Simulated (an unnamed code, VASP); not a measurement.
**AgI (Iodargyrite): VASP beside the unnamed code**

Wanted: the spread between two codes on one cell, functional and k mesh. The cell is taken from a series of runs on this material, whose earlier steps may have relaxed, scaled, displaced or heated it; both programs get it as it stands.

Main program and level: unnamed code; plane waves, with VASP 6.6.1 beside it; PBE.

## (1) Starting point

The structure is hexagonal, space group P6_3mc (No. 186). Conventional cell: a = 4.686 Å, b = 4.686 Å, c = 7.664 Å, α = 90.00°, β = 90.00°, γ = 120.00°. Nearest to Ag lie 4 I at 2.87 Å. Nearest to I lie 4 Ag at 2.87 Å. Farther neighbours and most contacts between anions are not listed.

Structure file:

```
Ag I
1.0
     4.68586    0.00000    0.00000
    -2.34293    4.05808    0.00000
     0.00000    0.00000    7.66445
Ag I
2 2
Direct
  0.66667 0.33333 0.62766
  0.33333 0.66667 0.12766
  0.66667 0.33333 0.00234
  0.33333 0.66667 0.50234
```

## (2) VASP: relaxation of cell and atoms, PBE

The relaxed volume is the usual yardstick between codes: in a stiff, nearly cubic crystal its relative difference is about their pressure difference at one cell divided by the bulk modulus.

Lines of VASP's logs that name or quote its potential files are left out.

INCAR reads:

```
SYSTEM = AgI
PREC = Accurate
ENCUT = 500
EDIFF = 1E-07
NELM = 120
ISMEAR = 0
SIGMA = 0.01
LREAL = .FALSE.
ALGO = Normal
GGA = PE
NBANDS = 24
LASPH = .TRUE.
LORBIT = 11
LWAVE = .FALSE.
LCHARG = .FALSE.
ISIF = 3
IBRION = 2
NSW = 80
EDIFFG = -0.005
GGA_COMPAT = .FALSE.
NELMIN = 4
EFERMI = MIDGAP
KPAR = 2
```

POSCAR reads:

```
AgI
1.0
    4.6858640000      0.0000000000      0.0000000000
   -2.3429320000      4.0580770000      0.0000000000
    0.0000000000      0.0000000000      7.6644530000
Ag I
2 2
Direct
    0.6666666256      0.3333332512      0.6276573162
    0.3333333744      0.6666667488      0.1276573814
    0.6666666256      0.3333332512      0.0023426329
    0.3333333744      0.6666667488      0.5023426982
```

KPOINTS reads:

```
Automatic mesh
0
Gamma
6 6 4
0 0 0
```

PAW data sets: Ag and I (PBE family, release 64).

Command:

```bash
mpirun -np 2 vasp_std
```

Numbers of over 12 decimals in the logs are rounded to 6 here.

Log:

```text
[banner, memory and clock lines left out]
running    2 mpi-ranks, on    1 nodes
 distrk:  each k-point on    1 cores,    2 groups
 distr:  one band on    1 cores,    1 groups

 POSCAR found type information on POSCAR AgI
 POSCAR found :  2 types and       4 ions
 LDA part: xc-table for (Slater+PW92), standard interpolation
 POSCAR, INCAR and KPOINTS ok, starting setup
 FFT: planning ... GRIDC
 FFT: planning ... GRID_SOFT
 FFT: planning ... GRID
 WAVECAR not read
 entering main loop
       N       E                     dE             d eps       ncg     rms          rms(c)
DAV:   1     0.198228230169E+03    0.19823E+03   -0.15277E+04  1016   0.124E+03
DAV:   2    -0.120082045232E+00   -0.19835E+03   -0.19234E+03  1176   0.240E+02
DAV:   3    -0.956067510825E+01   -0.94406E+01   -0.93987E+01  1240   0.531E+01
DAV:   4    -0.974249821268E+01   -0.18182E+00   -0.18179E+00  1320   0.722E+00
DAV:   5    -0.974386638334E+01   -0.13682E-02   -0.13681E-02  1272   0.711E-01    0.631E+00
DAV:   6    -0.957663231462E+01    0.16723E+00   -0.59256E-01  1064   0.875E+00    0.469E+00
DAV:   7    -0.957998895921E+01   -0.33566E-02   -0.17351E-01  1120   0.198E+00    0.192E+00
DAV:   8    -0.958000561310E+01   -0.16654E-04   -0.11596E-02  1208   0.105E+00    0.474E-01
DAV:   9    -0.958023989657E+01   -0.23428E-03   -0.27528E-03  1176   0.495E-01    0.103E-01
DAV:  10    -0.958030536132E+01   -0.65465E-04   -0.23001E-04  1168   0.162E-01    0.346E-02
DAV:  11    -0.958037382690E+01   -0.68466E-04   -0.17049E-04  1096   0.874E-02    0.502E-02
DAV:  12    -0.958036570043E+01    0.81265E-05   -0.14922E-05  1248   0.400E-02    0.360E-02
DAV:  13    -0.958036939444E+01   -0.36940E-05   -0.41150E-05  1072   0.270E-02    0.427E-02
DAV:  14    -0.958036586211E+01    0.35323E-05   -0.96349E-06  1192   0.199E-02    0.145E-02
DAV:  15    -0.958036587495E+01   -0.12838E-07   -0.84428E-08   856   0.213E-03
   1 F= -.95803659E+01 E0= -.95803659E+01  d E =-.958037E+01
 curvature:   0.00 expect dE= 0.000E+00 dE for cont linesearch  0.000E+00
 trial: gam= 0.00000 g(F)=  0.562E-06 g(S)=  0.148E-03 ort = 0.000E+00 (trialstep = 0.100E+01)
 search vector abs. value=  0.148E-03
 bond charge predicted
       N       E                     dE             d eps       ncg     rms          rms(c)
DAV:   1    -0.958241013594E+01   -0.20443E-02   -0.35853E-02  1016   0.166E+00    0.307E-01
DAV:   2    -0.958054652208E+01    0.18636E-02   -0.60917E-03  1024   0.839E-01    0.912E-02
DAV:   3    -0.958044179276E+01    0.10473E-03   -0.44382E-04  1096   0.124E-01    0.740E-02
DAV:   4    -0.958042602932E+01    0.15763E-04   -0.10619E-04  1024   0.974E-02    0.144E-02
DAV:   5    -0.958042338366E+01    0.26457E-05   -0.33085E-05  1080   0.566E-02    0.186E-02
DAV:   6    -0.958042543279E+01   -0.20491E-05   -0.53239E-06  1104   0.219E-02    0.115E-02
DAV:   7    -0.958042364308E+01    0.17897E-05   -0.76940E-06  1040   0.340E-02    0.302E-03
DAV:   8    -0.958042376276E+01   -0.11968E-06   -0.11917E-06  1112   0.538E-03    0.561E-03
DAV:   9    -0.958042388314E+01   -0.12038E-06   -0.11617E-07   752   0.191E-03    0.810E-03
DAV:  10    -0.958042381989E+01    0.63251E-07   -0.12518E-07   560   0.335E-03
   2 F= -.95804238E+01 E0= -.95804238E+01  d E =-.579449E-04
 trial-energy change:   -0.000058  1 .order   -0.000070   -0.000148    0.000008
 step:   0.9102(harm=  0.9483)  dis= 0.00007  next Energy=    -9.580424 (dE=-0.583E-04)
 reached required accuracy - stopping structural energy minimisation
```

Hardware: 2 MPI ranks of Intel Xeon Platinum 8259CL at 2.50GHz (Skylake/Cascade Lake), shared host.

From OUTCAR (step 2):

```text
ion  position               nearest neighbor table
   1  0.667  0.333  0.628-   4 2.87   4 2.87   4 2.87   3 2.87
   2  0.333  0.667  0.128-   3 2.87   3 2.87   3 2.87   4 2.87
   3  0.667  0.333  0.002-   2 2.87   2 2.87   2 2.87   1 2.87
   4  0.333  0.667  0.502-   1 2.87   1 2.87   1 2.87   2 2.87

  LATTYP: Found a hexagonal cell.
 ALAT       =     4.6858640000
 C/A-ratio  =     1.6356541718

 Subroutine GETGRP returns: Found 12 space group operations
 (whereof  6 operations were pure point group operations)

The static configuration has the point symmetry C_3v.
 The point group associated with its full space group is C_6v.

 Found     21 irreducible k-points:

   k-points           NKPTS =     21   k-points in BZ     NKDIM =     21   number of bands    NBANDS=     24

   dimension x,y,z NGX =    36 NGY =   36 NGZ =   56
   dimension x,y,z NGXF=    72 NGYF=   72 NGZF=  112

   ENCUT  =  500.0 eV  36.75 Ry    6.06 a.u.   8.54  8.54 13.97*2*pi/ulx,y,z

   NELECT =      36.0000    total number of electrons

 k-points in reciprocal lattice and weights: Automatic mesh
   0.00000000  0.00000000  0.00000000       0.007
   0.16666667  0.00000000  0.00000000       0.042
   0.33333333 -0.00000000  0.00000000       0.042
   0.50000000  0.00000000  0.00000000       0.021
   0.16666667  0.16666667  0.00000000       0.042
   0.33333333  0.16666667  0.00000000       0.083
   0.33333333  0.33333333  0.00000000       0.014
   0.00000000  0.00000000  0.25000000       0.014
   0.16666667  0.00000000  0.25000000       0.083
[...]
0.33333333  0.16666667  0.50000000       0.083
   0.33333333  0.33333333  0.50000000       0.014

 average (electrostatic) potential at core
       1 -75.0861       2 -75.0861       3 -93.1557       4 -93.1557

 E-fermi :   3.1703

 k-point     1 :       0.0000    0.0000    0.0000
  band No.  band energies     occupation
    ...
     14       1.8491      2.00000
     15       1.8491      2.00000
     16       2.4280      2.00000
     17       2.4859      2.00000
     18       2.4859      2.00000
     19       3.8547      0.00000
     20       5.1593      0.00000
     21       8.3305      0.00000
     22       8.3305      0.00000
     23       8.4787      0.00000
    ...

 k-point     2 :       0.1667    0.0000    0.0000
  band No.  band energies     occupation
    ...
     14       1.2460      2.00000
     15       1.6021      2.00000
     16       1.7366      2.00000
     17       2.2739      2.00000
     18       2.3318      2.00000
     19       4.6819      0.00000
     20       5.8037      0.00000
     21       7.7567      0.00000
     22       8.5777      0.00000
     23       8.6039      0.00000
    ...

 k-point     3 :       0.3333   -0.0000    0.0000
  band No.  band energies     occupation
    ...
     14       0.4271      2.00000
     15       0.8290      2.00000
     16       1.1317      2.00000
     17       1.8632      2.00000
     18       2.0129      2.00000
     19       5.5669      0.00000
     20       6.1847      0.00000
     21       7.5190      0.00000
     22       8.1545      0.00000
     23       8.8223      0.00000
    ...

  Total        0.0028548      0.0028548      0.0054085      0.0000000     -0.0000000      0.0000000
  in kB        0.0314559      0.0314559      0.0595937      0.0000000     -0.0000000      0.0000000
  external PRESSURE =       0.0408352 kB  Pullay stress =       0.0000000 kB

  energy-cutoff  :      500.00
  volume of cell :      145.41
      direct lattice vectors                 reciprocal lattice vectors
     4.682152807 -0.000000000  0.000000000     0.213576968  0.123308728 -0.000000000
    -2.341076403  4.054863013  0.000000000     0.000000000  0.246617456  0.000000000
     0.000000000 -0.000000000  7.658889351     0.000000000  0.000000000  0.130567234

 POSITION                                       TOTAL-FORCE (eV/Angst)
 -----------------------------------------------------------------------------------
      2.34108      1.35162      4.80708         0.000000      0.000000     -0.001113
      0.00000      2.70324      0.97763        -0.000000     -0.000000     -0.001113
      2.34108      1.35162      0.01802        -0.000000     -0.000000      0.001113
      0.00000      2.70324      3.84747         0.000000      0.000000      0.001113
 -----------------------------------------------------------------------------------
    total drift:                                0.000000      0.000000     -0.000590

  FREE ENERGIE OF THE ION-ELECTRON SYSTEM (eV)
  ---------------------------------------------------
  free  energy   TOTEN  =        -9.5804238199 eV

  energy  without entropy=       -9.5804238199  energy(sigma->0) =       -9.58042382

 reached required accuracy - stopping structural energy minimisation

 total charge
# of ion       s       p       d       tot
------------------------------------------
    1        0.286   0.196   9.302   9.784
    2        0.286   0.196   9.302   9.784
    3        1.499   2.751   0.029   4.279
    4        1.499   2.751   0.029   4.279
--------------------------------------------------
tot          3.570   5.893  18.662  28.125

[... 3 further parts left out ...]
```

CONTCAR:

```
AgI
   1.00000000000000
     4.6821528066008602   -0.0000000000000000    0.0000000000000000
    -2.3410764033004301    4.0548630128621115    0.0000000000000000
     0.0000000000000000   -0.0000000000000000    7.6588893511869225
  Ag              I
     2     2
Direct
     0.6666666256000013    0.3333332512000027    0.6276465786067384
     0.3333333743999987    0.6666667487999973    0.1276466438067367
     0.6666666256000013    0.3333332512000027    0.0023533704932653
     0.3333333743999987    0.6666667487999973    0.5023534357932653
```

## (3) the unnamed code: relaxation of cell and atoms, PBE

The unnamed code runs on its default PAW (the set named soft_2) files.

The same cell, functional and mesh now go to the unnamed code, which takes its cutoff from its data sets.

input.yaml reads:

```yaml
crystal:
  lattice:
    - [4.6858637815, 0.0, 0.0]
    - [-2.3429318907, 4.0580770734, 0.0]
    - [0.0, 0.0, 7.6644529074]
  atoms:
    - { symbol: Ag, position: [0.6666666667, 0.3333333333, 0.627657323] }
    - { symbol: Ag, position: [0.3333333333, 0.6666666667, 0.127657323] }
    - { symbol: I, position: [0.6666666667, 0.3333333333, 0.002342677] }
    - { symbol: I, position: [0.3333333333, 0.6666666667, 0.502342677] }
kpoints:
  mp_grid: { grid: [6, 6, 4] }
hamiltonian:
  xc: pbe
scf:
  occupations: { method: fixed }
output:
  forces: true
  stress: true
  eigenvalues: true
relax:
  adjacent_minimum: "off"
  f_tol: 0.001
  max_steps: 60
  cell: { stress_tol: 0.01 }
```

Command:

```bash
dft run input.yaml --threads 8 --pin off --max-ram 14336MiB --backend cpu --events-out ev --progress --plain --runs-dir out
```

Log:

```text
Engine: dft, x86_64-unknown-linux-gnu
Pseudopotentials: kind: paw
Pseudopotential: Ag, paw, valence charge 19, recommended cutoff 420 eV (normal), Ag.paw
Pseudopotential: I, paw, valence charge 17, recommended cutoff 420 eV (normal), I.paw
Functional definition: PBE
  parameter kappa = 0.804
  parameter beta = 0.066725
  exchange = pbe_x(kappa = kappa, mu = beta*pi^2/3)
  correlation = pbe_c(beta = beta)
Crystal: 4 atoms, lattice volume = 145.744 Å³
Basis set: ecut = 420 eV, 2839 PW (Γ), exchange–correlation on 64×64×108 points (8 copies of the dense FFT grid, shifted against one another)
Bands: 44, of which v1, the nominal top of the filled ones, is band 36 counted from 1 (35 counted from 0)
Symmetry: 12 space group operations
Space group: P63mc (ITA 186), of the structure as read, at distance tolerance 5.3e-5 Å
k-points: 21 of 144 (time reversal used)
Non-local potential: Ag, projectors of the file, l = 0: 3, l = 1: 2, l = 2: 2, l = 3: 1
Non-local potential: I, projectors of the file, l = 0: 2, l = 1: 2, l = 2: 2, l = 3: 2
PAW form: soft (Blöchl's): semilocal exchange-correlation on the pseudo side does not see the compensation charge
PAW one-centre angular grid: Ag, 590 points (default); XC on 64 Gauss nodes
PAW one-centre angular grid: I, 590 points (default); XC on 64 Gauss nodes
Initial density: superposition of atomic densities (neutral atoms: chi_scale 0, normalization atom), corrected by the library's trained network
Initial wavefunctions: pseudopotential atomic-orbital guess
Functional: x = pbe(κ = 0.804, μ = 0.219515), c = pbe(β = 0.066725)
SCF iter   1: F=—  HF=-30208.009730 eV  |F-HF|=—  |Δ(HF+E_count)|=         —  Δρ=9.19e-4  dr2=2.23e-3  ethr=1.77e-3  ⟨swp⟩=5.2  Hψ=3093  notcnv=0  defer=123
preconditioner: auto → Resta (q_TF=auto, 2.426 Å⁻¹)  ε∞=4.9  [insulator: Δε(μ)=1.359 eV  Ē_g=9.404 eV  n_scr=34 (ndim 8)  ℏωp=18.5 eV  f_vac=0.237  ε∞_Penn≈4.9]
SCF iter   2: F=—  HF=-30208.010475 eV  |F-HF|=—  |Δ(HF+E_count)|=   7.45e-4  Δρ=6.12e-4  dr2=9.17e-4  ethr=3.09e-6  ⟨swp⟩=3.0  Hψ=1667  notcnv=0  defer=126
SCF iter   3: F=—  HF=-30208.010555 eV  |F-HF|=—  |Δ(HF+E_count)|=   8.04e-5  Δρ=4.50e-4  dr2=2.34e-4  ethr=1.27e-6  ⟨swp⟩=2.0  Hψ=1615  notcnv=0  defer=126
SCF iter   4: F=—  HF=-30208.010522 eV  |F-HF|=—  |Δ(HF+E_count)|=   3.35e-5  Δρ=1.28e-4  dr2=2.23e-5  ethr=3.24e-7  ⟨swp⟩=2.0  Hψ=1432  notcnv=0  defer=125
SCF iter   5: F=—  HF=-30208.010567 eV  |F-HF|=—  |Δ(HF+E_count)|=   4.56e-5  Δρ=4.56e-5  dr2=4.60e-6  ethr=3.10e-8  ⟨swp⟩=2.0  Hψ=1172  notcnv=0  defer=123
SCF iter   6: F=—  HF=-30208.010575 eV  |F-HF|=—  |Δ(HF+E_count)|=   7.89e-6  Δρ=1.20e-5  dr2=2.84e-7  ethr=6.39e-9  ⟨swp⟩=2.0  Hψ=1237  notcnv=0  defer=125
SCF iter   7: F=—  HF=-30208.010576 eV  |F-HF|=—  |Δ(HF+E_count)|=   5.32e-7  Δρ=8.00e-6  dr2=1.07e-7  ethr=1.39e-10  ⟨swp⟩=14.2  Hψ=5331  notcnv=0
SCF iter   8: F=-30208.010576 eV  HF=-30208.010576 eV  |F-HF|=6.74e-9  |Δ(HF+E_count)|=   7.51e-8  Δρ=1.75e-6  dr2=4.62e-9  ethr=1.39e-10  ⟨swp⟩=5.4  Hψ=3385  notcnv=0
SCF 1 converged in 8 iterations: F = -30208.010576 eV  dr2 = 4.62e-9
  greatest PAW one-centre occupation: 1.000 electrons in one spin orbital (limit 2), on the Ag atom at site 1 (counted from 0), in its partial waves of l = 0
relax step   1: F+E_penalty+E_count = -30208.01057597 eV  Δ(F+E_penalty+E_count) = +0.000e0 eV  max|allowed force component| = 1.483e-3 eV/Å  Δτ_max = 0.0000 Å  P = -0.012 GPa  Ω = 145.744 Å³  (8 SCF iters, dr2 threshold 1.00e-7 eV, accepted)
[...]
relax step   2: F+E_penalty+E_count = -30208.01059247 eV  Δ(F+E_penalty+E_count) = -1.650e-5 eV  max|allowed force component| = 6.312e-4 eV/Å  Δτ_max = 0.0003 Å  P = +0.001 GPa  Ω = 145.675 Å³  energy of the carried Pulay correction = +1.296e-5 eV  (5 SCF iters, dr2 threshold 4.80e-10 eV, accepted)
[...]
relax step   3: F+E_penalty+E_count = -30208.01058607 eV  Δ(F+E_penalty+E_count) = +6.399e-6 eV  max|allowed force component| = 6.308e-4 eV/Å  Δτ_max = 0.0000 Å  P = +0.001 GPa  Ω = 145.675 Å³  stress off target by 1.28e-3 GPa  SCF on the basis re-selected at this cell (its energy is not comparable with the rows above)  (6 SCF iters)
basis re-selected at this cell: Δ(F+E_penalty+E_count) = +6.399e-6 eV, ΔP = +0.000 GPa vs the last step (what re-selecting the basis moved, of the pressure what is left beyond the Pulay correction that the steps carried, after the strain that the cell walked since its last selection, with what the two solves' SCF thresholds leave and, on support functions, any second-order correction that the steps lacked; it is no m [...]
SCF converged after 6 iterations
Free energy (F): -30208.010586 eV
Harris-Foulkes:  -30208.010586 eV  (|F-HF|=7.28e-12)
Internal energy: -30208.010586 eV  (E = F + TS)
E sigma→0 (E₀):  -30208.010586 eV
Fermi energy:    5.923429 eV
--- Per-component energies (eV) ---
  E_band       = -1606.018699
  E_kinetic    = 1432.460660
  E_local      = -11309.562031  (includes V_loc(G=0)·N_el)
  E_nonlocal   = -15.874294
  E_hartree    = 5336.986202
  E_xc         = -622.161212
  E_vxc        = -721.883139  (∫ρ·V_xc dr)
  E_paw        = -17442.320459  (= ΣΔE_a)
  E_vpaw       = -1665.132760  (= ΣTr[D̂ρ^β])
  E_aug_tail   = 0.000534  (compensation charges beyond the density's cutoff)
  E_ewald      = -7587.539985
  E_smearing   = -0.000000  (= −TS)
  E_closure    = -0.000000  (closes the sum)
  Σ components = -30208.010586   (vs F -30208.010586, Δ=0.00e0)
--- Forces (eV/Å), atoms counted from 1 ---
  atom   1  Ag     0.00000000    -0.00000000    -0.00063085
  atom   2  Ag    -0.00000000     0.00000000    -0.00063085
  atom   3  I      0.00000000    -0.00000000     0.00063084
  atom   4  I     -0.00000000     0.00000000     0.00063084
  max |Σ_I F_I| component: 2.66e-8 eV/Å
--- Stress (GPa, compression-positive) ---
        0.000176      -0.000000      -0.000000
       -0.000000       0.000176       0.000000
       -0.000000       0.000000       0.001279
  P = ⅓ Tr σ = 0.0005 GPa (0.005 kbar)
--- Band table (eV; the first three rows and the last of 21) ---
  k-point 0: bands = [... 32 lower, 5.2888, 5.8656, 5.9234, 5.9234, 7.2900, 8.5962, 11.7856, 11.7856, ... 4 higher]
  k-point 1: bands = [... 32 lower, 5.3779, 5.3779, 5.8261, 5.8261, 7.9095, 8.6354, 11.5737, 11.8500, ... 4 higher]
  k-point 2: bands = [... 32 lower, 5.5980, 5.5980, 5.5980, 5.5980, 8.5586, 8.5586, 11.5757, 11.5757, ... 4 higher]
  k-point 20: bands = [... 32 lower, 4.1996, 4.1996, 4.9129, 4.9129, 9.8352, 9.8352, 11.6966, 11.6966, ... 4 higher]
--- Relaxed structure (2 steps of the walk, 2 accepted, 1 SCFs on fresh bases) ---
  F+E_penalty+E_count = -30208.01058607 eV   max|allowed force component| = 6.308e-4 eV/Å   (the final SCF, on the basis selected at the relaxed cell)
  cell:  # Å, volume = 145.6746 Å³
    - [4.685157, -2.8863082833523252e-11, 0]
    - [-2.342578, 4.057465, 0]
    - [0, 0, 7.663106]
  atoms:
    - { symbol: Ag, position: [0.666667, 0.333333, 0.627623] }
    - { symbol: Ag, position: [0.333333, 0.666667, 0.127623] }
    - { symbol: I, position: [0.666667, 0.333333, 0.00237741] }
    - { symbol: I, position: [0.333333, 0.666667, 0.502377] }
```

Run time: 9.1 s. Hardware: 8 threads of Intel Xeon at 2.70GHz, shared host; peak memory 0.69 GiB.

## (4) Comparison

Known differences besides the potentials themselves: fixed occupations in the unnamed code, narrow Gaussian smearing in VASP; the data sets hold 72 valence electrons in the unnamed code (on its default PAW (the set named soft_2) files) and 36 in VASP; the cutoff is 420 eV in the unnamed code and 500 eV in VASP; the unnamed code adds a Pulay correction to the stress that steers its cell, VASP none. Total energies have different zeros and are not compared.

Compared:

```tsv
quantity	unnamed code	VASP	difference
volume (Å³)	145.67	145.41	+0.18 %
edge a after relaxation, in the typed setting (Å)	4.685	4.682	+0.06 %
edge c after relaxation, in the typed setting (Å)	7.663	7.659	+0.05 %
```

## (5) Outcome

```json
{
 "difference in volume (relaxation of cell and atoms, PBE)": "0.18 %"
}
```

What this shows: The difference in volume is 0.18 % (relaxation of cell and atoms, PBE), within the 1.2 % picked in this series as the mark of a large difference, as far as the stopping tolerances let one tell. The data sets hold unlike numbers of valence electrons (72 in the unnamed code and 36 in VASP), so part of the differences may come from the potentials. Such differences can come from data sets, numerical settings and the points named under the comparisons, not from the functional's error against experiment.

[Lines on the potential files, build, host, timing and source positions are cut from VASP's logs without a mark.]

[Logs are printed without paths, hosts, clocks, repeated set-up lines and the standing remarks that a program may print on its own settings, such as how far it seeks lower states.]

[Hosts, paths, dates, database ids (printed as entryN), source tags and the programs' standing remarks are cut or masked in the printed files.]

[VASP runs that did not converge can be left out without a line of their own.]
